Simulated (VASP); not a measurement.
# Al17N16 (a cell with a defect) in VASP: further runs, part 2 of 2

VASP 6.6.1. The steps go on from the part before.

## Step 3: Single point, PBE

Contents of INCAR:

```
SYSTEM = Al17N16
PREC = Accurate ; ENCUT = 520
EDIFF = 1E-6 ; ISMEAR = -1
SIGMA = 0.01 ; LREAL = Auto
LASPH = .TRUE. ; NELM = 120
ALGO = Normal ; ISIF = 2
LWAVE = .FALSE. ; LCHARG = .FALSE.
GGA = PE ; NBANDS = 88
NELECT = 130.0 ; GGA_COMPAT = .FALSE.
```

Contents of KPOINTS:

```
Automatic mesh
0
Gamma
  1 1 1
  0.25 0.25 0.25
```

Contents of POSCAR:

```
Al17N16
1.0
    6.2595139100      0.0000000600      0.0000000000
   -3.1297570100      5.4208980300      0.0000000000
    0.0000000000      0.0000000000     10.0348065900
Al N
17 16
Direct
    0.3463993541      0.1730436496      0.2674262803
    0.1681698203      0.3345973268      0.5108977392
    0.3343551989      0.1636852372      0.7538338614
    0.1680709684      0.3311779672      0.9879839647
    0.3281211495      0.6646317567      0.2608201739
    0.1681733549      0.8308164007      0.5102624504
    0.3330558487      0.6637894607      0.7527062861
    0.1664571771      0.8299126759      0.9885911513
    0.8162640895      0.1789137050      0.2814899295
    0.6568894846      0.3268978591      0.5146758887
    0.8355882915      0.1741954829      0.7439559431
    0.6701327340      0.3317625511      0.9984933850
    0.8133905339      0.6347944440      0.2809899697
    0.6608741461      0.8295094162      0.5081258871
    0.8361962628      0.6556413587      0.7425136631
    0.6936125959      0.8417719598      0.9545842179
   -0.0397565387     -0.0214379605      0.1359434273
    0.3289361218      0.1649556910      0.4500029930
    0.1528668010      0.3186199005      0.2036302326
    0.3442475073      0.1696988164      0.9397356008
    0.1725801618      0.3320970031      0.6963465551
    0.3258953045      0.6629809232      0.4499631318
    0.1519729849      0.8292138989      0.2016524167
    0.3439225587      0.6706217234      0.9442880553
    0.1732526351      0.8319368792      0.6952040318
    0.8308347713      0.1715071829      0.4618841388
    0.6633033528      0.3295407791      0.1964335817
    0.8363765714      0.1866594694      0.9277092604
    0.6585761552      0.3243931081      0.6933316490
    0.8296475541      0.6596593277      0.4612418743
    0.6728339601      0.8364711778      0.2366256867
    0.8371050887      0.6438333520      0.9250727373
    0.6701862634      0.8306143991      0.6991206992
```

Potentials or basis: VASP PAW PBE potentials, release 64 (Al, N).

The run is started by

```sh
$ cat potpaw_PBE.64/Al/POTCAR potpaw_PBE.64/N/POTCAR > POTCAR
$ mpirun -np 1 vasp_std > vasp.out
```

OUTCAR:

```text
SYSTEM = Al17N16
   PREC = Accurate
   ENCUT = 520
   EDIFF = 1E-6
   ISMEAR = -1
   LREAL = Auto
   LASPH = .TRUE.
   NELM = 120
   ISIF = 2
   GGA = PE
   NELECT = 130.0

 ion  position               nearest neighbor table
   1  0.346  0.173  0.267-  18 1.83  27 1.86  19 1.95  23 1.98  17 2.47  13 2.91   9 2.93  10 3.00
                             2 3.06   6 3.06   5 3.13   5 3.14  12 3.22   9 3.34   4 3.35  13 3.36
   2  0.168  0.335  0.511-  21 1.86  22 1.88  18 1.89  26 1.89  11 2.95   9 2.99   7 3.01   3 3.05
                             1 3.06   5 3.08  10 3.08  14 3.09   6 3.11   6 3.15  14 3.17  10 3.18
   3  0.334  0.164  0.754-  29 1.86  20 1.87  21 1.88  25 1.89   4 2.97  10 2.97   8 2.97   6 3.04
                             2 3.05  12 3.06  11 3.11  15 3.11   7 3.13   7 3.13  15 3.15  11 3.16
   4  0.168  0.331  0.988-  24 1.89  20 1.89  28 1.90  19 2.17  17 2.43   3 2.97   7 2.97  16 3.04
                            11 3.04  12 3.12   8 3.13   8 3.13  12 3.14  16 3.26   5 3.28   1 3.35
   5  0.328  0.665  0.261-  31 1.88  22 1.90  23 1.94  19 1.96   6 3.06  14 3.07   2 3.08   1 3.13
                             9 3.13   1 3.14  13 3.14  13 3.14   9 3.15   8 3.26   4 3.28
   6  0.168  0.831  0.510-  25 1.86  22 1.87  30 1.90  18 1.91  15 2.95  13 3.00   7 3.03   3 3.04
                             1 3.06   5 3.06  10 3.08  14 3.09   2 3.11   2 3.15  14 3.17  10 3.18
   7  0.333  0.664  0.753-  25 1.87  21 1.89  33 1.91  24 1.92  16 2.82   4 2.97   8 2.98   2 3.01
                             6 3.03  14 3.03  15 3.09  11 3.09   3 3.13   3 3.13  11 3.17  15 3.18
   8  0.166  0.830  0.989-  24 1.88  32 1.90  20 1.91  23 2.14  17 2.43   3 2.97   7 2.98  16 3.02
                            15 3.05  12 3.11   4 3.13   4 3.13  12 3.15   5 3.26  16 3.28   1 3.36
   9  0.816  0.179  0.281-  26 1.81  27 1.85  31 1.92  19 1.99  17 2.38  13 2.86  10 2.87   1 2.93
                            14 2.96   2 2.99   5 3.13   5 3.15  12 3.27   1 3.34
  10  0.657  0.327  0.515-  29 1.79  26 1.86  30 1.88  18 1.89   9 2.87  13 2.88  15 2.90  11 2.92
                             3 2.97   1 3.00   6 3.08   2 3.08  14 3.13  14 3.13   2 3.18   6 3.18
  11  0.836  0.174  0.744-  28 1.85  29 1.85  21 1.89  33 1.92  16 2.78  10 2.92   2 2.95  15 3.01
                            14 3.02   4 3.04   7 3.09  12 3.10   3 3.11   3 3.16   7 3.17  15 3.25
  12  0.670  0.332  0.998-  28 1.83  32 1.85  20 1.86  27 1.99   3 3.06  11 3.10  15 3.11   8 3.11
                             4 3.12   4 3.14   8 3.15  16 3.15  16 3.17   1 3.22   9 3.27  13 3.28
  13  0.813  0.635  0.281-  30 1.81  27 1.86  31 1.92  23 2.01  17 2.37   9 2.86  10 2.88   1 2.91
                            14 2.96   6 3.00   5 3.14   5 3.14  12 3.28   1 3.36
  14  0.661  0.830  0.508-  30 1.89  22 1.91  26 1.91  33 1.92  13 2.96   9 2.96  11 3.02  15 3.02
[... 9 lines left out ...]
  20  0.344  0.170  0.940-  12 1.86   3 1.87   4 1.89   8 1.91
  21  0.173  0.332  0.696-   2 1.86   3 1.88   7 1.89  11 1.89
  22  0.326  0.663  0.450-   6 1.87   2 1.88   5 1.90  14 1.91
  23  0.152  0.829  0.202-   5 1.94  17 1.97   1 1.98  13 2.01   8 2.14
  24  0.344  0.671  0.944-   8 1.88   4 1.89  16 1.90   7 1.92
  25  0.173  0.832  0.695-   6 1.86   7 1.87  15 1.89   3 1.89
  26  0.831  0.172  0.462-   9 1.81  10 1.86   2 1.89  14 1.91
  27  0.663  0.330  0.196-   9 1.85  13 1.86   1 1.86  12 1.99
  28  0.836  0.187  0.928-  12 1.83  11 1.85  16 1.90   4 1.90
  29  0.659  0.324  0.693-  10 1.79  11 1.85   3 1.86  15 1.86
  30  0.830  0.660  0.461-  13 1.81  10 1.88  14 1.89   6 1.90
  31  0.673  0.836  0.237-  17 1.86   5 1.88  13 1.92   9 1.92
  32  0.837  0.644  0.925-  15 1.83  12 1.85  16 1.88   8 1.90
  33  0.670  0.831  0.699-  15 1.90   7 1.91  11 1.92  14 1.92  16 2.57

  LATTYP: Found a hexagonal cell.
 ALAT       =     6.2595139100
 C/A-ratio  =     1.6031287308

  Lattice vectors:

 A1 = (   6.2595139100,   0.0000000600,   0.0000000000)
 A2 = (  -3.1297570100,   5.4208980300,   0.0000000000)
 A3 = (   0.0000000000,   0.0000000000,  10.0348065900)

Analysis of symmetry for initial positions (statically):
=====================================================================
 Subroutine PRICEL returns:
[... 158 lines left out ...]
   ISTART =      0    job   : 0-new  1-cont  2-samecut
   ICHARG =      2    charge: 1-file 2-atom 10-const
   ISPIN  =      1    spin polarized calculation?
   LNONCOLLINEAR =      F non collinear calculations
   LSORBIT =      F    spin-orbit coupling
   LASPH  =      T    aspherical Exc in radial PAW
   ENCUT  =  520.0 eV  38.22 Ry    6.18 a.u.  11.64 11.64 18.66*2*pi/ulx,y,z
   NELM   =    120;   NELMIN=  2; NELMDL= -5     # of ELM steps
   EDIFF  = 0.1E-05   stopping-criterion for ELM
   LREAL  =      T    real-space projection
   EDIFFG = 0.1E-04   stopping-criterion for IOM
   NSW    =      0    number of steps for IOM
   IBRION =     -1    ionic relax: 0-MD 1-quasi-New 2-CG
   NFREE  =      0    steps in history (QN), initial steepest desc. (CG)
   ISIF   =      2    stress and relaxation
   ISYM   =      2    0-nonsym 1-usesym 2-fastsym
   POTIM  = 0.5000    time-step for ionic-motion
   TEBEG  =    0.0;   TEEND  =   0.0 temperature during run
   PSTRESS=    0.0 pullay stress
   NELECT =     130.0000    total number of electrons
   NUPDOWN=      -1.0000    fix difference up-down
   EMIN   =  10.00;   EMAX   =-10.00  energy-range for DOS
   EFERMI =   0.00;   METHOD = LEGACY
   ISMEAR =    -1;   SIGMA  =   0.01  broadening in eV -4-tet -1-fermi 0-gaus
   EFERMI_NEDOS =   21; number of points for ismear=-14 and -15
   IALGO  =     38    algorithm
   IMIX   =      4    mixing-type and parameters
     AMIX     =   0.40;   BMIX     =  1.00
     AMIX_MAG =   1.60;   BMIX_MAG =  1.00
  volume/ion in A,a.u.               =      10.32        69.63
  Fermi-wavevector in a.u.,A,eV,Ry     =   1.187633  2.244301 19.190645  1.410473
  Thomas-Fermi vector in A             =   2.323780
   LORBIT       =      0    0 simple, 1 ext, 2 COOP (PROOUT), +10 PAW based schemes
   GGA     = PE    functional components
   LHFCALC =     F    Hartree Fock is set to
   AEXX    =    0.0000 exact exchange contribution
   IVDW    =     0    specifies the selected vdW correction
   LEPSILON=     F    determine dielectric tensor
   LRPA    =     F    only Hartree local field effects (RPA)
 non-spin polarized calculation
  energy-cutoff  :      520.00
  volume of cell :      340.50
 maximum number of plane-waves:      9148
 NGX is ok and might be reduce to    48
   NGX = 23   NGY = 23   NGZ = 37

 number of electron     130.0000005 magnetization

 Free energy of the ion-electron system (eV)
  ---------------------------------------------------
  ext. energy  EPLUGINS =         0.00000000
  ---------------------------------------------------
  free energy    TOTEN  =      -245.23572623 eV

  energy without entropy =     -245.23572623  energy(sigma->0) =     -245.23572623

 E-fermi :  10.0431     XC(G=0): -10.9650

 val. band max:        9.7582465571   @ k =  -0.2500   0.5000   0.2500
 cond. band min:      11.3769064612   @ k =   0.2500   0.2500   0.2500
 fundamental gap:      1.6186599041
 Fermi energy:        10.0431106458

 k-point     1 :       0.2500    0.2500    0.2500
  band No.  band energies     occupation
      1      -8.5573      2.00000
      2      -8.0201      2.00000
      3      -7.8511      2.00000
      4      -7.7694      2.00000
      5      -7.3705      2.00000
      6      -7.3470      2.00000
[... 469 lines left out ...]
     76      13.3078      0.00000
     77      13.5065      0.00000
 [bands above 77 left out]

------------------------ aborting loop because EDIFF is reached ----------------------------------------

  FORCE on cell =-STRESS in cart. coord.  units (eV):
  Direction    XX          YY          ZZ          XY          YZ          ZX
  --------------------------------------------------------------------------------------
  -------------------------------------------------------------------------------------
  Total        0.9802154      2.0075727     32.2842817     -3.9199633     -0.8497597     -1.7963308
  in kB        4.6122333      9.4462842    151.9080730    -18.4447054     -3.9983967     -8.4523222
  external PRESSURE =      55.3221968 kB  Pullay stress =       0.0000000 kB

 VOLUME and BASIS-vectors are now :
 -----------------------------------------------------------------------------
  energy-cutoff  :      520.00
  volume of cell :      340.50
      direct lattice vectors                 reciprocal lattice vectors
     6.259513910  0.000000060  0.000000000     0.159756813  0.092235641  0.000000000
    -3.129757010  5.420898030  0.000000000    -0.000000002  0.184471279  0.000000000
     0.000000000  0.000000000 10.034806590     0.000000000  0.000000000  0.099653141

 POSITION                                       TOTAL-FORCE (eV/Angst)
 -----------------------------------------------------------------------------------
      1.62671      0.93805      2.68357         0.087257     -0.100014     -0.011025
      0.00545      1.81382      5.12676        -0.108388      0.073711      0.020132
      1.58061      0.88732      7.56458         0.102480     -0.027132      0.010877
      0.01554      1.79528      9.91423        -0.123824      0.054153     -0.019038
     -0.02626      3.60290      2.61728         0.136701     -0.074525     -0.006006
     -1.54757      4.50377      5.12038        -0.150536      0.055917     -0.010892
[... 25 lines left out ...]
      3.22483      3.49015      9.28293         0.057477     -0.095345      0.022743
      1.59542      4.50268      7.01554        -0.215473      0.093121     -0.037319
 -----------------------------------------------------------------------------------
    total drift:                                0.006237      0.016447      0.014805

  FREE ENERGIE OF THE ION-ELECTRON SYSTEM (eV)
  ---------------------------------------------------
  free  energy   TOTEN  =      -245.2357262345 eV

  energy  without entropy=     -245.2357262345  energy(sigma->0) =     -245.23572623
```

It took 3.5 min on 1 thread of Intel Xeon 6975P-C (Granite Rapids), shared host; peak memory 0.46 GiB.

What came out:

| Property | Result |
| --- | --- |
| Free energy | -245.2357 eV |
| Largest force | 0.300 eV/Å |

Forces in eV/Å, atoms in the order of the input:
```
Al   0.087 -0.100 -0.011
Al  -0.108  0.074  0.020
Al   0.102 -0.027  0.011
Al  -0.124  0.054 -0.019
Al   0.137 -0.075 -0.006
Al  -0.151  0.056 -0.011
Al   0.144 -0.069 -0.007
Al  -0.144  0.088  0.004
Al   0.029 -0.030  0.009
Al  -0.120  0.088 -0.008
Al   0.154 -0.095  0.047
Al  -0.150  0.048  0.001
Al   0.078 -0.024 -0.029
Al  -0.111  0.049 -0.005
Al   0.076 -0.070 -0.033
Al  -0.121  0.103  0.019
Al   0.038  0.063  0.014
N    0.201 -0.105  0.001
N   -0.041  0.076 -0.097
N    0.132 -0.016  0.086
N   -0.166  0.093 -0.024
N    0.151 -0.085 -0.046
N   -0.042  0.128  0.174
N    0.188 -0.115  0.021
N   -0.195  0.081  0.047
N    0.172 -0.101 -0.030
N   -0.114  0.064  0.061
N    0.130 -0.098 -0.252
N   -0.146  0.148  0.037
N    0.226 -0.089  0.079
N   -0.155 -0.109 -0.037
N    0.057 -0.095  0.023
N   -0.215  0.093 -0.037
```

Caveat: the k points lie up to 0.58 Å⁻¹ apart; the cell carries a net charge on a neutralising background, which shifts energy and pressure; the cell is charged against a uniform background, so pressure and absolute levels hang on convention.

## Step 4: Single point, LDA

Contents of INCAR:

```
SYSTEM = Al17N16
ALGO     = Normal         ! electronic algorithm
EDIFF    = 1E-6           ! SCF threshold, eV
ENCUT    = 520            ! plane-wave cutoff, eV
GGA      = CA             ! functional
GGA_COMPAT= .False.      
ISIF     = 2              ! what is computed and relaxed
ISMEAR   = -1             ! smearing method
LASPH    = .True.         ! aspherical terms in the spheres
LCHARG   = .False.        ! write CHGCAR
LREAL    = Auto         
LWAVE    = .False.        ! write WAVECAR
NBANDS   = 88             ! bands
NELECT   = 130.0        
NELM     = 120            ! most SCF steps
PREC     = Accurate       ! precision mode
SIGMA    = 0.01           ! smearing width, eV
```

KPOINTS is that of step 3.

Contents of POSCAR:

```
Al17N16
1.0
    6.2595139100      0.0000000600      0.0000000000
   -3.1297570100      5.4208980300      0.0000000000
    0.0000000000      0.0000000000     10.0348065900
Al N
17 16
Direct
    0.3347533400      0.1697310500      0.2306956800
    0.1761698200      0.3479309100      0.5099974700
    0.3378302700      0.1699400200      0.7537559600
    0.1668104800      0.3358214000      0.9968781400
    0.3351912700      0.6718718800      0.2412178400
    0.1822985900      0.8179081600      0.5244514700
    0.3300224600      0.6582977600      0.7575578600
    0.1774475700      0.8372612600      0.9864804100
    0.8328770100      0.1683859500      0.2313978700
    0.6677320600      0.3297533400      0.5035734000
    0.8340654100      0.1698926600      0.7531542300
    0.6670597000      0.3348270800      0.9953204900
    0.8454613400      0.6956307900      0.1969534300
    0.6379414300      0.8151266400      0.5238166000
    0.8327366500      0.6626073000      0.7505612100
    0.6588652800      0.8378825000      0.9852384600
   -0.0185444400     -0.0390706200      0.3786599400
    0.3217800000      0.1544670300      0.4462516000
    0.1727907200      0.3456300600      0.1828480700
    0.3353077900      0.1743051900      0.9391729800
    0.1680321000      0.3304805600      0.6926257200
    0.3328050400      0.6649891700      0.4391837900
    0.1903446300      0.8383465800      0.1701690900
    0.3275576400      0.6598975600      0.9361980100
    0.1750378100      0.8326395500      0.7048839800
    0.8325049500      0.1535721300      0.4440777800
    0.6740145300      0.3459578800      0.1869268900
    0.8352339400      0.1749162700      0.9380589000
    0.6661163900      0.3274441000      0.6927491500
    0.8398755000      0.6746653900      0.4803773300
    0.6473790400      0.8390902300      0.1678113600
    0.8338274800      0.6718827000      0.9417719600
    0.6626614000      0.8314804200      0.7040985400
```

Potentials or basis: VASP PAW LDA potentials, release 64 (Al, N).

The run is started by

```sh
$ cat potpaw_LDA.64/Al/POTCAR potpaw_LDA.64/N/POTCAR > POTCAR
$ mpirun -np 1 vasp_std > vasp.out
```

Wall time 3.4 min (1 thread of Intel Xeon 6975P-C (Granite Rapids), shared host); peak memory 0.4 GiB.

The run converged. Its results:

- Free energy: -270.5191 eV
- Largest force: 0.348 eV/Å

Forces in eV/Å, atoms in the order of the input:
```
Al   0.109 -0.073 -0.009
Al  -0.123 -0.006 -0.006
Al   0.120 -0.062  0.039
Al  -0.068  0.102  0.013
Al   0.107 -0.090 -0.048
Al  -0.091  0.021  0.020
Al   0.131 -0.034  0.038
Al  -0.140  0.070  0.085
Al   0.140 -0.074  0.015
Al  -0.117  0.102  0.046
Al   0.107 -0.106  0.011
Al  -0.127  0.095  0.006
Al   0.147 -0.068 -0.020
Al  -0.009  0.066 -0.013
Al   0.091 -0.059  0.022
Al  -0.113  0.016  0.010
Al   0.033  0.060  0.089
N   -0.039 -0.074 -0.092
N   -0.075  0.050  0.051
N    0.172 -0.102 -0.050
N   -0.184  0.150 -0.019
N    0.110 -0.061  0.175
N   -0.199  0.076 -0.275
N    0.194 -0.029  0.000
N   -0.154  0.074 -0.096
N    0.246 -0.045  0.178
N   -0.192  0.086 -0.098
N    0.153 -0.132  0.024
N   -0.141  0.082 -0.043
N   -0.025 -0.039 -0.018
N   -0.054  0.020 -0.011
N    0.187 -0.143 -0.044
N   -0.197  0.125  0.020
```

Levels at points of the mesh, in eV from the Fermi level:
```csv
k point,band 63,band 64,band 65,band 66,band 67,band 68
"(0.25, 0.25, 0.25)",-4.10,-3.86,-0.38,1.31,1.65,1.70
```

Caveat: the k points lie up to 0.58 Å⁻¹ apart; the cell carries a net charge on a neutralising background, which shifts energy and pressure; the cell is charged against a uniform background, so pressure and absolute levels hang on convention.
